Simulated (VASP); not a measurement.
# A VASP study of TePb (optB86b-vdW): structure first, properties next, part 3 of 5

How well does optB86b-vdW reproduce what experiment finds for TePb? The cell is relaxed first, and properties follow on it. Left out of this account: 1 further run (relaxation: it shows nothing beyond the runs told). The start is a cell from a database of measured crystal structures.

VASP 6.6.1; optB86b-vdW; plane waves and PAW (Te, Pb_d).

So far, gap on the k-mesh (eV): step 2 (relaxing cell and atoms (optB86b-vdW)) 1.04. The relaxed cell has a = 6.502 Å (conventional setting).

**6. Density of states (optB86b-vdW)**

Here the states are counted by energy and projected on the atoms. The mesh is finer than in the run before.

Input file INCAR:

```
SYSTEM = TePb
PREC = Accurate
ENCUT = 400
EDIFF = 1E-06
NELM = 100
ISMEAR = -5
SIGMA = 0.05
LREAL = .FALSE.
ALGO = Normal
GGA = MK
AGGAC = 0
LUSE_VDW = .TRUE.
PARAM1 = 0.1234
PARAM2 = 1
LASPH = .TRUE.
NBANDS = 22
LORBIT = 11
LWAVE = .FALSE.
LCHARG = .FALSE.
KPAR = 2
NEDOS = 2001
```

Input file POSCAR:

```
TePb
1.0
    0.0000000000      3.2511734240      3.2511734240
    3.2511734240      0.0000000000      3.2511734240
    3.2511734240      3.2511734240      0.0000000000
Te Pb
1 1
Direct
    0.5000000000      0.5000000000      0.5000000000
    0.0000000000      0.0000000000      0.0000000000
```

Input file KPOINTS:

```
Automatic mesh
0
Gamma
11 11 11
0 0 0
```

PAW data sets: Te and Pb_d (PBE family, release 64).

Run with:

```sh
$ mpirun -np 2 vasp_std
```

The program printed:

```text
[... set-up lines as in an earlier step ...]
 entering main loop
       N       E                     dE             d eps       ncg     rms          rms(c)
DAV:   1     0.155564008913E+03    0.15556E+03   -0.75379E+03  2494   0.715E+02
DAV:   2     0.840134420554E+01   -0.14716E+03   -0.14023E+03  2654   0.234E+02
DAV:   3    -0.238986040993E+01   -0.10791E+02   -0.10723E+02  3078   0.695E+01
DAV:   4    -0.269825106729E+01   -0.30839E+00   -0.30826E+00  2986   0.123E+01
DAV:   5    -0.271183466446E+01   -0.13584E-01   -0.13583E-01  3590   0.248E+00    0.313E+00
DAV:   6    -0.257955957209E+01    0.13228E+00   -0.24708E-01  3698   0.286E+00    0.183E+00
DAV:   7    -0.257721725406E+01    0.23423E-02   -0.74974E-02  3116   0.103E+00    0.901E-01
DAV:   8    -0.257974635098E+01   -0.25291E-02   -0.96290E-03  2996   0.821E-01    0.203E-01
DAV:   9    -0.257939488847E+01    0.35146E-03   -0.15089E-03  3708   0.350E-01    0.750E-02
DAV:  10    -0.257945659329E+01   -0.61705E-04   -0.14380E-04  2902   0.629E-02    0.231E-02
DAV:  11    -0.257946109324E+01   -0.44999E-05   -0.40863E-05  3090   0.448E-02    0.133E-02
DAV:  12    -0.257946068807E+01    0.40517E-06   -0.41428E-06  2902   0.829E-03
   1 F= -.25794607E+01 E0= -.25794607E+01  d E =0.000000E+00
```

Elapsed: 77 s, on 2 MPI ranks of Intel Xeon Platinum 8488C (Sapphire Rapids), shared host; peak memory 0.75 GiB; 2.5 min of CPU time.

Parts of OUTCAR (step 6):

```text
   k-points           NKPTS =     56   k-points in BZ     NKDIM =     56   number of bands    NBANDS=     22

   NELECT =      20.0000    total number of electrons

 E-fermi :   5.2316

 k-point     1 :       0.0000    0.0000    0.0000
  band No.  band energies     occupation
    ...
      6      -6.5893      2.00000
      7      -0.4226      2.00000
      8       4.0205      2.00000
      9       4.0205      2.00000
     10       4.0205      2.00000
     11       9.2932      0.00000
     12       9.2932      0.00000
     13       9.2932      0.00000
     14      11.1643      0.00000
     15      11.1643      0.00000
    ...

Total vdW correction in eV:      3.7716186

  Total        0.0046831      0.0046831      0.0046831      0.0000000      0.0000000      0.0000000
  in kB        0.1091681      0.1091681      0.1091681      0.0000000      0.0000000      0.0000000
  external PRESSURE =       0.1091681 kB  Pullay stress =       0.0000000 kB

  FREE ENERGIE OF THE ION-ELECTRON SYSTEM (eV)
  ---------------------------------------------------
  free  energy   TOTEN  =        -2.5794606881 eV

  energy  without entropy=       -2.5794606881  energy(sigma->0) =       -2.57946069

Total vdW correction in eV:      3.7715554

[... 7 parts as in an earlier step ...]

[... 10 further parts left out ...]
```

Numbers from this step:

* irreducible k-points: 56
* free energy (TOTEN): -2.579 eV
* Fermi energy: 5.232 eV
* pressure: 0.01092 GPa
* valence top at k: 0.4545, 0, 0
* conduction bottom at k: 0.4545, 0, 0
* least direct gap at k: 0.4545, 0, 0
* gap on the k-mesh: 0.8870 eV
* least direct gap on the k-mesh: 0.8870 eV

The density of states has structure finer than the step of the table below, so its rows give means over 0.5 eV, whole bins alone (the curve runs from -12.0 to 7.60 eV). Peaks (eV: height): total -10.19: 3.38, -8.02: 2.70, -0.44: 2.79, 3.74: 2.28; Te p -1.22: 0.788, -0.44: 1.04, 4.28: 0.363; Pb p -2.45: 0.236, 1.72: 0.693, 3.81: 0.486; Pb s -8.02: 1.62, -0.44: 0.278; Te s -10.19: 2.16.

States under -12.0 eV and over 7.6 eV are left out. Table of density of states by energy, zero at the valence-band top; means over each step; values in states/eV/cell:

| energy (eV) | total | Te p | Pb p | Pb s | Te s | Te d |
| --- | --- | --- | --- | --- | --- | --- |
| -11.5 | 0.378 | 7.4e-4 | 0.00147 | 0.0571 | 0.169 | 0 |
| -11.0 | 0.779 | 0.00233 | 0.00623 | 0.0883 | 0.390 | 0 |
| -10.5 | 1.84 | 0.00316 | 0.0199 | 0.0893 | 1.09 | 1.3e-4 |
| -10.0 | 0.997 | 4.9e-4 | 0.00785 | 0.0213 | 0.641 | 8.3e-5 |
| -9.5 | 0 | 0 | 0 | 0 | 0 | 0 |
| -9.0 | 0 | 0 | 0 | 0 | 0 | 0 |
| -8.5 | 0.211 | 0.00906 | 2.7e-4 | 0.121 | 0.00481 | 1.2e-4 |
| -8.0 | 1.91 | 0.0610 | 0.00340 | 1.13 | 0.0876 | 0.00329 |
| -7.5 | 1.18 | 0.0300 | 0.00348 | 0.657 | 0.143 | 0.00218 |
| -7.0 | 0.429 | 0.0121 | 0.00197 | 0.215 | 0.0866 | 3.0e-4 |
| -6.5 | 0.201 | 0.00484 | 0.00101 | 0.0995 | 0.0492 | 8.4e-6 |
| -6.0 | 0.0780 | 0.00115 | 2.7e-4 | 0.0398 | 0.0218 | 0 |
| -5.5 | 0.00158 | 9.4e-6 | 0 | 8.2e-4 | 4.7e-4 | 0 |
| -5.0 | 0 | 0 | 0 | 0 | 0 | 0 |
| -4.5 | 0.00202 | 4.6e-4 | 2.6e-4 | 6.0e-6 | 0 | 0 |
| -4.0 | 0.351 | 0.0814 | 0.0446 | 0.00235 | 5.5e-4 | 2.9e-4 |
| -3.5 | 0.773 | 0.189 | 0.0966 | 0.00632 | 0.00252 | 0.00113 |
| -3.0 | 1.20 | 0.316 | 0.147 | 0.0129 | 0.00559 | 0.00230 |
| -2.5 | 1.81 | 0.522 | 0.215 | 0.0198 | 0.00822 | 0.00360 |
| -2.0 | 1.91 | 0.594 | 0.206 | 0.0306 | 0.0110 | 0.00461 |
| -1.5 | 1.99 | 0.682 | 0.182 | 0.0461 | 0.0126 | 0.00491 |
| -1.0 | 1.92 | 0.722 | 0.122 | 0.0753 | 0.0111 | 0.00468 |
| -0.5 | 1.93 | 0.720 | 0.0819 | 0.183 | 0.0116 | 0.00520 |
| 0.0 | 0.134 | 0.0477 | 0.00487 | 0.0180 | 9.9e-4 | 3.2e-4 |
| 0.5 | 0 | 0 | 0 | 0 | 0 | 0 |
| 1.0 | 0.0831 | 0.00482 | 0.0212 | 7.4e-4 | 0.00732 | 0.00139 |
| 1.5 | 1.27 | 0.0721 | 0.400 | 0.00960 | 0.0706 | 0.0276 |
| 2.0 | 1.72 | 0.133 | 0.569 | 0.0167 | 0.0584 | 0.0415 |
| 2.5 | 1.35 | 0.161 | 0.419 | 0.0187 | 0.0319 | 0.0333 |
| 3.0 | 1.26 | 0.190 | 0.366 | 0.0188 | 0.0216 | 0.0315 |
| 3.5 | 1.61 | 0.253 | 0.398 | 0.0191 | 0.0170 | 0.0482 |
| 4.0 | 1.84 | 0.328 | 0.432 | 0.0150 | 0.00875 | 0.0572 |
| 4.5 | 1.50 | 0.316 | 0.304 | 0.0118 | 0.00621 | 0.0512 |
| 5.0 | 1.41 | 0.267 | 0.300 | 0.00930 | 0.00668 | 0.0455 |
| 5.5 | 1.43 | 0.191 | 0.258 | 0.00542 | 0.00538 | 0.0583 |
| 6.0 | 1.20 | 0.122 | 0.192 | 0.00269 | 0.00438 | 0.0571 |
| 6.5 | 1.11 | 0.0462 | 0.121 | 0.00122 | 0.00410 | 0.0751 |
| 7.0 | 0.829 | 0.0191 | 0.0522 | 4.9e-4 | 0.00269 | 0.0714 |

The gap on this mesh is 0.89 eV, over the 0.77 eV of the band run, since this mesh misses a band edge. In the top eV of the valence band the largest shares in the PAW spheres are Te p 37 % and Pb s 8 %; in the lowest eV of the conduction band, Pb p 32 %, Te p 6 % and Te s 5 %. The rest lies in smaller channels or between the spheres.

**7. Vibrations at Γ (optB86b-vdW)**

Zone-centre modes test whether the atoms sit at a minimum within this cell. IBRION = 6 takes the force constants from differences of forces between displaced cells, so the forces must be tight.

Input file INCAR:

```
SYSTEM = TePb
PREC = Accurate
ENCUT = 400
EDIFF = 1E-08
NELM = 100
ISMEAR = 0
SIGMA = 0.05
LREAL = .FALSE.
ALGO = Normal
GGA = MK
AGGAC = 0
LUSE_VDW = .TRUE.
PARAM1 = 0.1234
PARAM2 = 1
LASPH = .TRUE.
NBANDS = 16
LORBIT = 11
LWAVE = .FALSE.
LCHARG = .FALSE.
KPAR = 2
IBRION = 6
NFREE = 2
POTIM = 0.015
ISIF = 2
NSW = 1
```

POSCAR is that of step 6.

Input file KPOINTS:

```
Automatic mesh
0
Gamma
12 12 12
0 0 0
```

Run with:

```sh
$ mpirun -np 2 vasp_std
```

The program printed:

```text
[... set-up lines as in an earlier step ...]
 entering main loop
       N       E                     dE             d eps       ncg     rms          rms(c)
DAV:   1     0.142481283869E+03    0.14248E+03   -0.79555E+03  2328   0.979E+02
DAV:   2     0.598034886266E+01   -0.13650E+03   -0.13287E+03  2584   0.279E+02
DAV:   3    -0.250300983853E+01   -0.84834E+01   -0.84649E+01  2928   0.762E+01
DAV:   4    -0.270415495794E+01   -0.20115E+00   -0.20112E+00  3048   0.146E+01
DAV:   5    -0.271179725635E+01   -0.76423E-02   -0.76422E-02  3232   0.223E+00    0.313E+00
DAV:   6    -0.257959236169E+01    0.13220E+00   -0.32220E-01  3280   0.392E+00    0.192E+00
DAV:   7    -0.257720507397E+01    0.23873E-02   -0.84425E-02  2920   0.141E+00    0.890E-01
DAV:   8    -0.257943948006E+01   -0.22344E-02   -0.93557E-03  2880   0.995E-01    0.120E-01
DAV:   9    -0.257935905503E+01    0.80425E-04   -0.12195E-03  3600   0.351E-01    0.477E-02
DAV:  10    -0.257940353191E+01   -0.44477E-04   -0.15280E-04  2752   0.914E-02    0.210E-02
DAV:  11    -0.257941115037E+01   -0.76185E-05   -0.21733E-05  3176   0.322E-02    0.965E-03
DAV:  12    -0.257941126857E+01   -0.11820E-06   -0.10836E-06  2768   0.116E-02    0.615E-03
DAV:  13    -0.257941105609E+01    0.21248E-06   -0.26550E-07  3016   0.400E-03    0.177E-03
DAV:  14    -0.257941109522E+01   -0.39128E-07   -0.10691E-07  3072   0.277E-03    0.112E-03
DAV:  15    -0.257941110166E+01   -0.64392E-08   -0.15786E-08  2336   0.114E-03
   1 F= -.25794111E+01 E0= -.25794111E+01  d E =-.107687E-12
 Found     2 degrees of freedom:
 Finite differences POTIM= 0.01500 DOF=   2
 bond charge predicted
       N       E                     dE             d eps       ncg     rms          rms(c)
DAV:   1    -0.257907492270E+01    0.33617E-03   -0.10960E-01  5304   0.118E+00    0.542E-02
DAV:   2    -0.257935494989E+01   -0.28003E-03   -0.28964E-03  6360   0.284E-01    0.184E-02
DAV:   3    -0.257935299123E+01    0.19587E-05   -0.49930E-05  7128   0.442E-02    0.130E-02
DAV:   4    -0.257935357037E+01   -0.57913E-06   -0.96571E-06  6736   0.169E-02    0.462E-03
DAV:   5    -0.257935376789E+01   -0.19752E-06   -0.13113E-06  6224   0.558E-03    0.592E-03
DAV:   6    -0.257935378745E+01   -0.19565E-07   -0.93007E-08  7432   0.184E-03    0.412E-03
DAV:   7    -0.257935379014E+01   -0.26889E-08   -0.26876E-08  6456   0.862E-04
   2 F= -.25793538E+01 E0= -.25793538E+01  d E =-.227102E-12
[...]
3 F= -.25793538E+01 E0= -.25793538E+01  d E =-.274710E-12
[...]
4 F= -.25793491E+01 E0= -.25793491E+01  d E =-.277264E-12
 Finite differences progress:
  Degree of freedom:   2/  2
  Displacement:        1/  2
  Total:               3/  4
 bond charge predicted
       N       E                     dE             d eps       ncg     rms          rms(c)
DAV:   1    -0.256769019840E+01    0.11659E-01   -0.47814E+00  6688   0.120E+01    0.175E-01
DAV:   2    -0.257937043346E+01   -0.11680E-01   -0.12008E-01  7952   0.297E+00    0.791E-02
DAV:   3    -0.257936174197E+01    0.86915E-05   -0.79462E-04  7664   0.257E-01    0.513E-02
DAV:   4    -0.257934476277E+01    0.16979E-04   -0.18084E-04  7088   0.195E-01    0.158E-02
DAV:   5    -0.257934985166E+01   -0.50889E-05   -0.15306E-05  8080   0.429E-02    0.631E-03
DAV:   6    -0.257934916304E+01    0.68862E-06   -0.17262E-06  7104   0.205E-02    0.217E-03
DAV:   7    -0.257934912183E+01    0.41216E-07   -0.23586E-07  7608   0.622E-03    0.475E-04
DAV:   8    -0.257934910856E+01    0.13261E-07   -0.92995E-09  4304   0.138E-03    0.131E-04
DAV:   9    -0.257934911169E+01   -0.31259E-08   -0.24278E-09  3800   0.432E-04
   5 F= -.25793491E+01 E0= -.25793491E+01  d E =-.276404E-12
 Finite differences progress:
  Degree of freedom:   2/  2
  Displacement:        2/  2
  Total:               4/  4
```

Elapsed: 6.6 min, on 2 MPI ranks; peak memory 1 GiB.

OUTCAR, selected parts (step 7):

```text
   k-points           NKPTS =     72   k-points in BZ     NKDIM =     72   number of bands    NBANDS=     16

   NELECT =      20.0000    total number of electrons

 E-fermi :   5.4920

 k-point     1 :       0.0000    0.0000    0.0000
  band No.  band energies     occupation
    ...
      6      -6.5892      2.00000
      7      -0.4223      2.00000
      8       4.0204      2.00000
      9       4.0210      2.00000
     10       4.0210      2.00000
     11       9.2920      0.00000
     12       9.2920      0.00000
     13       9.2935      0.00000
     14      11.1644      0.00000
     15      11.1654      0.00000
    ...

Total vdW correction in eV:      3.7715849

  Total        0.0136600      0.0103802      0.0103802      0.0000000     -0.0000000     -0.0000000
  in kB        0.3184286      0.2419713      0.2419713      0.0000000     -0.0000000     -0.0000000
  external PRESSURE =       0.2674571 kB  Pullay stress =       0.0000000 kB

 POSITION                                       TOTAL-FORCE (eV/Angst)
 -----------------------------------------------------------------------------------
      3.25117      3.25117      3.25117        -0.007936      0.000000      0.000000
     -0.01500      0.00000      0.00000         0.007936      0.000000      0.000000
 -----------------------------------------------------------------------------------
    total drift:                                0.000481     -0.000000     -0.000000

  FREE ENERGIE OF THE ION-ELECTRON SYSTEM (eV)
  ---------------------------------------------------
  free  energy   TOTEN  =        -2.5793491117 eV

  energy  without entropy=       -2.5793491117  energy(sigma->0) =       -2.57934911

Total vdW correction in eV:      3.7715845

 Eigenvectors and eigenvalues of the dynamical matrix
 ----------------------------------------------------

   1 f  =    1.267302 THz     7.962693 2PiTHz   42.272643 cm-1     5.241137 meV
             X         Y         Z           dx          dy          dz
      3.251173  3.251173  3.251173    -0.000000    0.552591    0.552591
      0.000000  0.000000  0.000000     0.000000   -0.441183   -0.441183

   2 f  =    1.267302 THz     7.962693 2PiTHz   42.272643 cm-1     5.241137 meV
             X         Y         Z           dx          dy          dz
      3.251173  3.251173  3.251173     0.781482    0.000000    0.000000
      0.000000  0.000000  0.000000    -0.623928    0.000000    0.000000

   3 f  =    1.267302 THz     7.962693 2PiTHz   42.272643 cm-1     5.241137 meV
             X         Y         Z           dx          dy          dz
      3.251173  3.251173  3.251173     0.000000   -0.552591    0.552591
      0.000000  0.000000  0.000000    -0.000000    0.441183   -0.441183

   4 f/i=    0.010629 THz     0.066782 2PiTHz    0.354535 cm-1     0.043957 meV
             X         Y         Z           dx          dy          dz
      3.251173  3.251173  3.251173    -0.228674    0.517879   -0.262288
      0.000000  0.000000  0.000000    -0.286418    0.648654   -0.328521

   5 f/i=    0.010629 THz     0.066782 2PiTHz    0.354535 cm-1     0.043957 meV
             X         Y         Z           dx          dy          dz
      3.251173  3.251173  3.251173    -0.536711   -0.081185    0.307630
      0.000000  0.000000  0.000000    -0.672241   -0.101686    0.385313

   6 f/i=    0.010629 THz     0.066782 2PiTHz    0.354535 cm-1     0.043957 meV
             X         Y         Z           dx          dy          dz
      3.251173  3.251173  3.251173     0.221214    0.338372    0.475241
      0.000000  0.000000  0.000000     0.277075    0.423818    0.595250

 ELASTIC MODULI CONTR FROM IONIC RELAXATION (kBar)
 Direction    XX          YY          ZZ          XY          YZ          ZX
 --------------------------------------------------------------------------------
 XX           0.0000      0.0000      0.0000      0.0000      0.0000      0.0000
 YY           0.0000      0.0000      0.0000      0.0000      0.0000      0.0000
 ZZ           0.0000      0.0000      0.0000      0.0000      0.0000      0.0000
 XY           0.0000      0.0000      0.0000      0.0000      0.0000      0.0000
 YZ           0.0000      0.0000      0.0000      0.0000      0.0000      0.0000
 ZX           0.0000      0.0000      0.0000      0.0000      0.0000      0.0000
 --------------------------------------------------------------------------------

[... 6 parts as in an earlier step ...]

[... 10 further parts left out ...]
```

CONTCAR:

```
TePb
   1.00000000000000
     0.0000000000000000    3.2511734240000001    3.2511734240000001
     3.2511734240000001    0.0000000000000000    3.2511734240000001
     3.2511734240000001    3.2511734240000001    0.0000000000000000
  Te              Pb
     1     1
Direct
     0.5000000000000000    0.5000000000000000    0.5000000000000000
     0.0023068594079403   -0.0023068594079403   -0.0023068594079403
```

The last energy, forces, stress and levels in OUTCAR belong to the last displaced cell, not to the cell of POSCAR.

This step gave:

```
bands                     : 16
irreducible k-points      : 72
pressure of the cell      : 0.02417 GPa
largest force of the cell : 0 eV/Å
```

Transverse limit, no LO-TO splitting. The modes at Γ (shares of kinetic energy by element, %):

| mode | frequency (cm⁻¹) | symmetry | Te % | Pb % |
| --- | --- | --- | --- | --- |
| 1 | -0.4 | acoustic | 39 | 61 |
| 2 | -0.4 | acoustic | 39 | 61 |
| 3 | -0.4 | acoustic | 39 | 61 |
| 4 | 42.3 | T1u | 61 | 39 |
| 5 | 42.3 | T1u | 61 | 39 |
| 6 | 42.3 | T1u | 61 | 39 |

Displacements in mode 6 (42.3 cm⁻¹), the largest set to 1:
```
Te1  0.00  1.00  1.00
Pb2  0.00 -0.63 -0.63
```

The three acoustic modes lie within 0.4 cm⁻¹ of zero, and all others are real. By the characters of their eigenvectors the optical modes sort into (cm⁻¹) infrared active: T1u 42.

(Continued in part 4 of 5.)

[Lines on the potential files, build, host, timing and source positions are cut from VASP's logs without a mark.]

[Logs are printed without paths, hosts, clocks, repeated set-up lines and the standing remarks that a program may print on its own settings, such as how far it seeks lower states.]

[Hosts, paths, dates, database ids (printed as entryN), source tags and the programs' standing remarks are cut or masked in the printed files.]

[A measured line is paired with the nearest computed mode of its activity, which favours agreement.]

[In band tables of VASP the shares of atoms and orbitals are scaled to a sum of 1 inside the atoms' spheres.]
